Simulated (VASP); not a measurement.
# RPA total energies of C (Graphite 3R), part 3 of 8

Aim: total energies of C (Graphite 3R) from exact exchange and RPA correlation, beside cheaper functionals. The scan starts from a database cell, scaled to the smallest volume of the series. The cell has space group R-3m. The start is a cell from a database of measured crystal structures.

VASP 6.6.1, plane waves and PAW; the level of theory is named at each step.

So far. Step 4 (Empty bands, volume ratio 0.92): WAVECAR now holds 504 bands for 8 electrons. Its independent-particle dielectric tensor has xx, yy, zz = 16.2, 16.2, 4.3 on this mesh, which isn't tested for convergence in mesh or bands and lacks local fields. Step 5 (RPA correlation, volume ratio 0.92): Extrapolated by the program to an infinite response cutoff, the correlation energy is -6.7032 eV an atom. With exact exchange the total is -21.9412 eV an atom.

The database entry behind the starting cell is an old determination (1942), so it need not match the best structure at ambient conditions.

### Step 6. RPA, one more run

Level of this step: RPA correlation on LDA orbitals; plane waves and PAW (C_GW) (VASP).

This run repeats the step with a slip in the input.

INCAR reads:

```
SYSTEM = C
PREC = Accurate
ENCUT = 560
ISMEAR = 0
SIGMA = 0.05
LREAL = .FALSE.
GGA = CA
NBANDS = 504
ALGO = ACFDT
ENCUTGW = 160
NOMEGA = 2
PRECFOCK = Fast
LWAVE = .FALSE.
LCHARG = .FALSE.
```

POSCAR reads:

```
C
1.0
    1.1943670030      0.6895681107      3.2552659373
   -1.1943670030      0.6895681107      3.2552659373
    0.0000000000     -1.3791362214      3.2552659373
C
2
Direct
    0.8360000000      0.8360000000      0.8360000000
    0.1640000000      0.1640000000      0.1640000000
```

KPOINTS reads:

```
Automatic mesh
0
Gamma
8 8 8
0 0 0
```

Potentials, in the order of the species: C_GW (LDA family, release 64).

Started as:

```console
> mpirun -np 4 vasp_std
```

Log:

```text
[banner, memory and clock lines left out]
running    4 mpi-ranks, on    1 nodes
 distrk:  each k-point on    4 cores,    1 groups
 distr:  one band on    1 cores,    4 groups

 POSCAR found type information on POSCAR C
 POSCAR found :  1 types and       2 ions
 LDA part: xc-table for (Slater(with rela. corr.)+CA(PZ))
 , standard interpolation
 found WAVECAR, reading the header
 POSCAR, INCAR and KPOINTS ok, starting setup
 FFT: planning ... GRIDC
 FFT: planning ... GRID_SOFT
 FFT: planning ... GRID
 reading WAVECAR
 the WAVECAR file was read successfully
 initial charge from wavefunction
 available memory per node:    260.90 GB, setting MAXMEM to    267161

 The Fermi energy was updated, please check that it is located mid-gap
 values below the HOMO (VB) or above the LUMO (CB) will cause erroneous energies
 E-fermi :   5.5415

 the WAVEDER file was read successfully
 set NWRITE>2 for more details about minimax calculation
 number of imaginary grid points requested:       2
 number of distinct grids requested:  1
 quadrature errors minimized for energies in [ 0.145E+01, 0.572E+03 ]
 bosonic grid (T=0, re) determined with error: 0.1280E-01
 bosonic grid (re): 0.1280E-01
       1.0006       6.8475
|                                                                             |
|           W    W    AA    RRRRR   N    N  II  N    N   GGGG   !!!           |
|           W    W   A  A   R    R  NN   N  II  NN   N  G    G  !!!           |
|           W    W  A    A  R    R  N N  N  II  N N  N  G       !!!           |
|           W WW W  AAAAAA  RRRRR   N  N N  II  N  N N  G  GGG   !            |
|           WW  WW  A    A  R   R   N   NN  II  N   NN  G    G                |
|           W    W  A    A  R    R  N    N  II  N    N   GGGG   !!!           |
|                                                                             |
|     The maximum frequency in the frequency grid is smaller than the         |
|     largest excitation energy. This can cause errors in the correlation     |
|     energy. Please increase NOMEGA to make sure that the error is           |
|     sufficiently small.                                                     |
|                                                                             |

energies w=
    0.000    1.001    0.000    6.848
 responsefunction array rank=      84
 LDA part: xc-table for (Slater(with rela. corr.)+CA(PZ))
 , standard interpolation

 min. memory requirement per mpi rank    590.9 MB, per node   2363.8 MB

 allocating   1 responsefunctions rank=    84
 shmem allocating   2 responsefunctions rank=    84
 response function shared by NCSHMEM nodes    1
 Doing            1  frequencies on each core in blocks of            2
NQ=   1    0.0000    0.0000    0.0000,
|.........|.........
 performed       2048000 updates of chi_q(r,r)
 total number of BLAS operations         87.31 Gflops
NQ=   2    0.1250    0.0000    0.0000,
|.........|.........
 performed       4096000 updates of chi_q(r,r)
 total number of BLAS operations        189.56 Gflops
NQ=   3    0.2500    0.0000    0.0000,
|.........|.........
 performed       6144000 updates of chi_q(r,r)
 total number of BLAS operations        286.70 Gflops
NQ=   4    0.3750    0.0000   -0.0000,
|.........|.........
 performed       8192000 updates of chi_q(r,r)
 total number of BLAS operations        366.99 Gflops
NQ=   5    0.5000    0.0000    0.0000,
|.........|.........
 performed      10240000 updates of chi_q(r,r)
 total number of BLAS operations        438.35 Gflops
NQ=   6    0.1250    0.1250    0.0000,
|.........|.........
 performed      12288000 updates of chi_q(r,r)
 total number of BLAS operations        538.03 Gflops
NQ=   7    0.2500    0.1250   -0.0000,
|.........|.........
 performed      14336000 updates of chi_q(r,r)
 total number of BLAS operations        635.17 Gflops
NQ=   8    0.3750    0.1250    0.0000,
|.........|.........
 performed      16384000 updates of chi_q(r,r)
 total number of BLAS operations        734.86 Gflops
NQ=   9    0.5000    0.1250    0.0000,
|.........|.........
 performed      18432000 updates of chi_q(r,r)
 total number of BLAS operations        815.14 Gflops
NQ=  10   -0.3750    0.1250    0.0000,
|.........|.........
 performed      20480000 updates of chi_q(r,r)
 total number of BLAS operations        895.42 Gflops
NQ=  11   -0.2500    0.1250    0.0000,
|.........|.........
 performed      22528000 updates of chi_q(r,r)
 total number of BLAS operations        992.56 Gflops
NQ=  12   -0.1250    0.1250    0.0000,
|.........|.........
 performed      24576000 updates of chi_q(r,r)
 total number of BLAS operations       1094.81 Gflops
NQ=  13    0.2500    0.2500    0.0000,
|.........|.........
 performed      26624000 updates of chi_q(r,r)
 total number of BLAS operations       1194.49 Gflops
NQ=  14    0.3750    0.2500    0.0000,
|.........|.........
 performed      28672000 updates of chi_q(r,r)
 total number of BLAS operations       1286.65 Gflops
NQ=  15    0.5000    0.2500   -0.0000,
|.........|.........
 performed      30720000 updates of chi_q(r,r)
 total number of BLAS operations       1373.96 Gflops
NQ=  16   -0.3750    0.2500   -0.0000,
|.........|.........
 performed      32768000 updates of chi_q(r,r)
 total number of BLAS operations       1454.24 Gflops
NQ=  17   -0.2500    0.2500    0.0000,
|.........|.........
 performed      34816000 updates of chi_q(r,r)
 total number of BLAS operations       1543.96 Gflops
NQ=  18    0.3750    0.3750   -0.0000,
|.........|.........
 performed      36864000 updates of chi_q(r,r)
 total number of BLAS operations       1641.10 Gflops
NQ=  19    0.5000    0.3750    0.0000,
|.........|.........
 performed      38912000 updates of chi_q(r,r)
 total number of BLAS operations       1726.04 Gflops
NQ=  20   -0.3750    0.3750    0.0000,
|.........|.........
 performed      40960000 updates of chi_q(r,r)
 total number of BLAS operations       1810.97 Gflops
NQ=  21    0.5000    0.5000    0.0000,
|.........|.........
 performed      43008000 updates of chi_q(r,r)
 total number of BLAS operations       1895.91 Gflops
NQ=  22    0.1250    0.1250    0.1250,
|.........|.........
 performed      45056000 updates of chi_q(r,r)
 total number of BLAS operations       1998.16 Gflops
NQ=  23    0.2500    0.1250    0.1250,
|.........|.........
 performed      47104000 updates of chi_q(r,r)
 total number of BLAS operations       2108.33 Gflops
NQ=  24    0.3750    0.1250    0.1250,
|.........|.........
 performed      49152000 updates of chi_q(r,r)
 total number of BLAS operations       2202.96 Gflops
NQ=  25    0.5000    0.1250    0.1250,
|.........|.........
 performed      51200000 updates of chi_q(r,r)
 total number of BLAS operations       2290.27 Gflops
NQ=  26   -0.3750    0.1250    0.1250,
|.........|.........
 performed      53248000 updates of chi_q(r,r)
 total number of BLAS operations       2368.27 Gflops
NQ=  27   -0.2500    0.1250    0.1250,
|.........|.........
 performed      55296000 updates of chi_q(r,r)
 total number of BLAS operations       2453.21 Gflops
NQ=  28   -0.1250    0.1250    0.1250,
|.........|.........
 performed      57344000 updates of chi_q(r,r)
 total number of BLAS operations       2545.37 Gflops
NQ=  29    0.2500    0.2500    0.1250,
|.........|.........
 performed      59392000 updates of chi_q(r,r)
 total number of BLAS operations       2632.68 Gflops
NQ=  30    0.3750    0.2500    0.1250,
|.........|.........
 performed      61440000 updates of chi_q(r,r)
 total number of BLAS operations       2729.82 Gflops
NQ=  31    0.5000    0.2500    0.1250,
|.........|.........
 performed      63488000 updates of chi_q(r,r)
 total number of BLAS operations       2824.45 Gflops
NQ=  32   -0.3750    0.2500    0.1250,
|.........|.........
 performed      65536000 updates of chi_q(r,r)
 total number of BLAS operations       2902.46 Gflops
NQ=  33   -0.2500    0.2500    0.1250,
|.........|.........
 performed      67584000 updates of chi_q(r,r)
 total number of BLAS operations       2985.05 Gflops
NQ=  34   -0.1250    0.2500    0.1250,
|.........|.........
 performed      69632000 updates of chi_q(r,r)
 total number of BLAS operations       3077.21 Gflops
NQ=  35    0.3750    0.3750    0.1250,
|.........|.........
 performed      71680000 updates of chi_q(r,r)
 total number of BLAS operations       3174.35 Gflops
NQ=  36    0.5000    0.3750    0.1250,
|.........|.........
 performed      73728000 updates of chi_q(r,r)
 total number of BLAS operations       3261.66 Gflops
NQ=  37   -0.3750    0.3750    0.1250,
|.........|.........
 performed      75776000 updates of chi_q(r,r)
 total number of BLAS operations       3341.94 Gflops
NQ=  38   -0.2500    0.3750    0.1250,
|.........|.........
 performed      77824000 updates of chi_q(r,r)
 total number of BLAS operations       3426.88 Gflops
NQ=  39   -0.1250    0.3750    0.1250,
|.........|.........
 performed      79872000 updates of chi_q(r,r)
 total number of BLAS operations       3519.04 Gflops
NQ=  40    0.5000    0.5000    0.1250,
|.........|.........
 performed      81920000 updates of chi_q(r,r)
 total number of BLAS operations       3613.67 Gflops
NQ=  41   -0.3750    0.5000    0.1250,
|.........|.........
 performed      83968000 updates of chi_q(r,r)
 total number of BLAS operations       3700.98 Gflops
NQ=  42   -0.2500    0.5000    0.1250,
|.........|.........
 performed      86016000 updates of chi_q(r,r)
 total number of BLAS operations       3785.92 Gflops
NQ=  43   -0.1250    0.5000    0.1250,
|.........|.........
 performed      88064000 updates of chi_q(r,r)
 total number of BLAS operations       3866.20 Gflops
NQ=  44   -0.3750   -0.3750    0.1250,
|.........|.........
 performed      90112000 updates of chi_q(r,r)
 total number of BLAS operations       3953.51 Gflops
NQ=  45   -0.2500   -0.3750    0.1250,
|.........|.........
 performed      92160000 updates of chi_q(r,r)
 total number of BLAS operations       4036.10 Gflops
NQ=  46   -0.2500   -0.2500    0.1250,
|.........|.........
 performed      94208000 updates of chi_q(r,r)
 total number of BLAS operations       4121.03 Gflops
NQ=  47    0.2500    0.2500    0.2500,
|.........|.........
 performed      96256000 updates of chi_q(r,r)
 total number of BLAS operations       4231.20 Gflops
NQ=  48    0.3750    0.2500    0.2500,
|.........|.........
 performed      98304000 updates of chi_q(r,r)
 total number of BLAS operations       4330.88 Gflops
NQ=  49    0.5000    0.2500    0.2500,
|.........|.........
 performed     100352000 updates of chi_q(r,r)
 total number of BLAS operations       4425.52 Gflops
NQ=  50   -0.3750    0.2500    0.2500,
|.........|.........
 performed     102400000 updates of chi_q(r,r)
 total number of BLAS operations       4510.45 Gflops
NQ=  51   -0.2500    0.2500    0.2500,
|.........|.........
 performed     104448000 updates of chi_q(r,r)
 total number of BLAS operations       4593.04 Gflops
NQ=  52    0.3750    0.3750    0.2500,
|.........|.........
 performed     106496000 updates of chi_q(r,r)
 total number of BLAS operations       4695.29 Gflops
NQ=  53    0.5000    0.3750    0.2500,
|.........|.........
 performed     108544000 updates of chi_q(r,r)
 total number of BLAS operations       4787.45 Gflops
NQ=  54   -0.3750    0.3750    0.2500,
|.........|.........
 performed     110592000 updates of chi_q(r,r)
 total number of BLAS operations       4872.39 Gflops
NQ=  55   -0.2500    0.3750    0.2500,
|.........|.........
 performed     112640000 updates of chi_q(r,r)
 total number of BLAS operations       4959.70 Gflops
NQ=  56    0.5000    0.5000    0.2500,
|.........|.........
 performed     114688000 updates of chi_q(r,r)
 total number of BLAS operations       5042.29 Gflops
NQ=  57   -0.3750    0.5000    0.2500,
|.........|.........
 performed     116736000 updates of chi_q(r,r)
 total number of BLAS operations       5129.60 Gflops
NQ=  58   -0.2500    0.5000    0.2500,
|.........|.........
 performed     118784000 updates of chi_q(r,r)
 total number of BLAS operations       5214.54 Gflops
NQ=  59   -0.3750   -0.3750    0.2500,
|.........|.........
 performed     120832000 updates of chi_q(r,r)
 total number of BLAS operations       5306.70 Gflops
NQ=  60    0.3750    0.3750    0.3750,
|.........|.........
 performed     122880000 updates of chi_q(r,r)
 total number of BLAS operations       5414.19 Gflops
NQ=  61    0.5000    0.3750    0.3750,
|.........|.........
 performed     124928000 updates of chi_q(r,r)
 total number of BLAS operations       5513.87 Gflops
NQ=  62   -0.3750    0.3750    0.3750,
|.........|.........
 performed     126976000 updates of chi_q(r,r)
 total number of BLAS operations       5594.15 Gflops
NQ=  63    0.5000    0.5000    0.3750,
|.........|.........
 performed     129024000 updates of chi_q(r,r)
 total number of BLAS operations       5691.29 Gflops
NQ=  64   -0.3750    0.5000    0.3750,
|.........|.........
 performed     131072000 updates of chi_q(r,r)
 total number of BLAS operations       5776.23 Gflops
NQ=  65    0.5000    0.5000    0.5000,
|.........|.........
 performed     133120000 updates of chi_q(r,r)
 total number of BLAS operations       5891.83 Gflops
 entering main loop
```

It took 10 min on 4 MPI ranks of Intel Xeon Platinum 8559C (Emerald Rapids), shared host; peak memory 3 GiB; 41 min of CPU time.

OUTCAR, selected parts (step 6):

```text
   NELECT =       8.0000    total number of electrons

 E-fermi :   5.5415

 Hartree contr. to MP2           -0.150813      0.000000

 Hartree contr. to MP2           -0.147372      0.000000

 Hartree contr. to MP2           -0.148972      0.000000

 Hartree contr. to MP2           -0.024426      0.000000

      cutoff energy     smooth cutoff   RPA   correlation   Hartree contr. to MP2
---------------------------------------------------------------------------------
            160.000           128.000       -7.3428537398      -13.8443953803
            152.381           121.905       -7.3003301673      -13.7887335825
            145.125           116.100       -7.2537318879      -13.7261857778
            138.214           110.571       -7.2028371579      -13.6560151080
            131.632           105.306       -7.1476582466      -13.5778220898
            125.364           100.291       -7.0877621936      -13.4906741066
            119.394            95.516       -7.0233736089      -13.3945437429
            113.709            90.967       -6.9542162127      -13.2887330401
  linear regression

  converged value                           -7.9266313252      -14.6857246264

[... 9 parts as in an earlier step ...]

[... 2 further parts left out ...]
```

The run ended without an error. Its correlation energy is -7.927 eV for the cell, against -13.406 eV. The slip: too few frequencies; the frequency integral is too coarse. It isn't used below.

### Step 7. Comparison: r2SCAN, volume ratio 0.92

This step: r2SCAN; plane waves and PAW (C_GW) (VASP 6.6.1).

For comparison the same cell is computed with r2SCAN.

INCAR reads:

```
SYSTEM = C
PREC = Accurate
ENCUT = 560
EDIFF = 1E-06
NELM = 100
ISMEAR = 0
SIGMA = 0.05
LREAL = .FALSE.
ALGO = Normal
METAGGA = R2SCAN
LASPH = .TRUE.
NBANDS = 10
LWAVE = .FALSE.
LCHARG = .FALSE.
KPAR = 4
```

POSCAR is that of step 6.

KPOINTS is that of step 6.

Started as:

```console
> mpirun -np 4 vasp_std
```

Log:

```text
[banner, memory and clock lines left out]
running    4 mpi-ranks, on    1 nodes
 distrk:  each k-point on    1 cores,    4 groups
 distr:  one band on    1 cores,    1 groups

 POSCAR found type information on POSCAR C
 POSCAR found :  1 types and       2 ions
|                                                                             |
|               ----> ADVICE to this user running VASP <----                  |
|                                                                             |
|     You enforced a specific xc type in the INCAR file but a different       |
|     [... a line on the potential file left out ...]
|     I HOPE YOU KNOW WHAT YOU ARE DOING!                                     |
|                                                                             |

 LDA part: xc-table for (None), standard interpolation
 POSCAR, INCAR and KPOINTS ok, starting setup
 FFT: planning ... GRIDC
 FFT: planning ... GRID_SOFT
 FFT: planning ... GRID
 WAVECAR not read
 entering main loop
       N       E                     dE             d eps       ncg     rms          rms(c)
DAV:   1     0.684131875554E+01    0.68413E+01   -0.50033E+03  1316   0.823E+02
DAV:   2    -0.407954550056E+02   -0.47637E+02   -0.44344E+02  1814   0.253E+02
DAV:   3    -0.419931386902E+02   -0.11977E+01   -0.11929E+01  1754   0.307E+01
DAV:   4    -0.419991692871E+02   -0.60306E-02   -0.60292E-02  1726   0.224E+00
DAV:   5    -0.419991963824E+02   -0.27095E-04   -0.27094E-04  1666   0.134E-01    0.611E+00
DAV:   6    -0.380586523691E+02    0.39405E+01   -0.93611E-01  1596   0.835E+00    0.330E+00
DAV:   7    -0.377451829361E+02    0.31347E+00   -0.10063E+00  1662   0.752E+00    0.515E-01
DAV:   8    -0.377490022795E+02   -0.38193E-02   -0.13307E-02  1502   0.123E+00    0.102E-01
DAV:   9    -0.377493447183E+02   -0.34244E-03   -0.20324E-04  1664   0.183E-01    0.172E-02
DAV:  10    -0.377493627797E+02   -0.18061E-04   -0.94245E-06  1616   0.319E-02    0.580E-03
DAV:  11    -0.377493643115E+02   -0.15318E-05   -0.59393E-07  1652   0.852E-03    0.506E-04
DAV:  12    -0.377493642076E+02    0.10392E-06   -0.14257E-08   834   0.132E-03
   1 F= -.37749364E+02 E0= -.37749364E+02  d E =-.850387E-21
```

Wall time 20 s (4 MPI ranks); peak memory 0.55 GiB.

OUTCAR, selected parts (step 7):

```text
   NELECT =       8.0000    total number of electrons

 E-fermi :   5.3068

 k-point     1 :       0.0000    0.0000    0.0000
  band No.  band energies     occupation
      1     -16.0402      2.00000
      2      -1.7890      2.00000
      3       2.5508      2.00000
      4       2.5508      2.00000
      5       9.9982      0.00000
      6      14.9944      0.00000
      7      14.9944      0.00000
      8      19.2009      0.00000
      9      21.0577      0.00000
    ...

  Total        3.9601898      3.9601898      0.2026167      0.0000000     -0.0000000     -0.0000000
  in kB      394.4335941    394.4335941     20.1805575      0.0000000     -0.0000000     -0.0000000
  external PRESSURE =     269.6825819 kB  Pullay stress =       0.0000000 kB

 POSITION                                       TOTAL-FORCE (eV/Angst)
 -----------------------------------------------------------------------------------
      0.00000      0.00000      8.16421         0.000000     -0.000000     -0.880702
      0.00000      0.00000      1.60159         0.000000      0.000000      0.880702
 -----------------------------------------------------------------------------------
    total drift:                                0.000000     -0.000000      0.000000

  FREE ENERGIE OF THE ION-ELECTRON SYSTEM (eV)
  ---------------------------------------------------
  free  energy   TOTEN  =       -37.7493642076 eV

  energy  without entropy=      -37.7493642076  energy(sigma->0) =      -37.74936421

[... 8 parts as in an earlier step ...]

[... 8 further parts left out ...]
```

The PAW data sets were made with LDA, a small mismatch for this functional.

Numbers from this step:

```yaml
free_energy_toten: -37.75 eV
fermi_energy: 5.307 eV
pressure: 26.97 GPa
gap_on_the_k_mesh: 1.584 eV
least_direct_gap_on_the_k_mesh: 1.584 eV
```

Its energy is -18.8747 eV an atom, on a zero of its own.

(Part 3 of 8 ends here.)

[Lines on the potential files, build, host, timing and source positions are cut from VASP's logs without a mark.]

[Logs are printed without paths, hosts, clocks, repeated set-up lines and the standing remarks that a program may print on its own settings, such as how far it seeks lower states.]

[Hosts, paths, dates, database ids (printed as entryN), source tags and the programs' standing remarks are cut or masked in the printed files.]

[Pressures printed for these runs are not shown converged in the cutoff: they can be off by several GPa and have the wrong sign.]
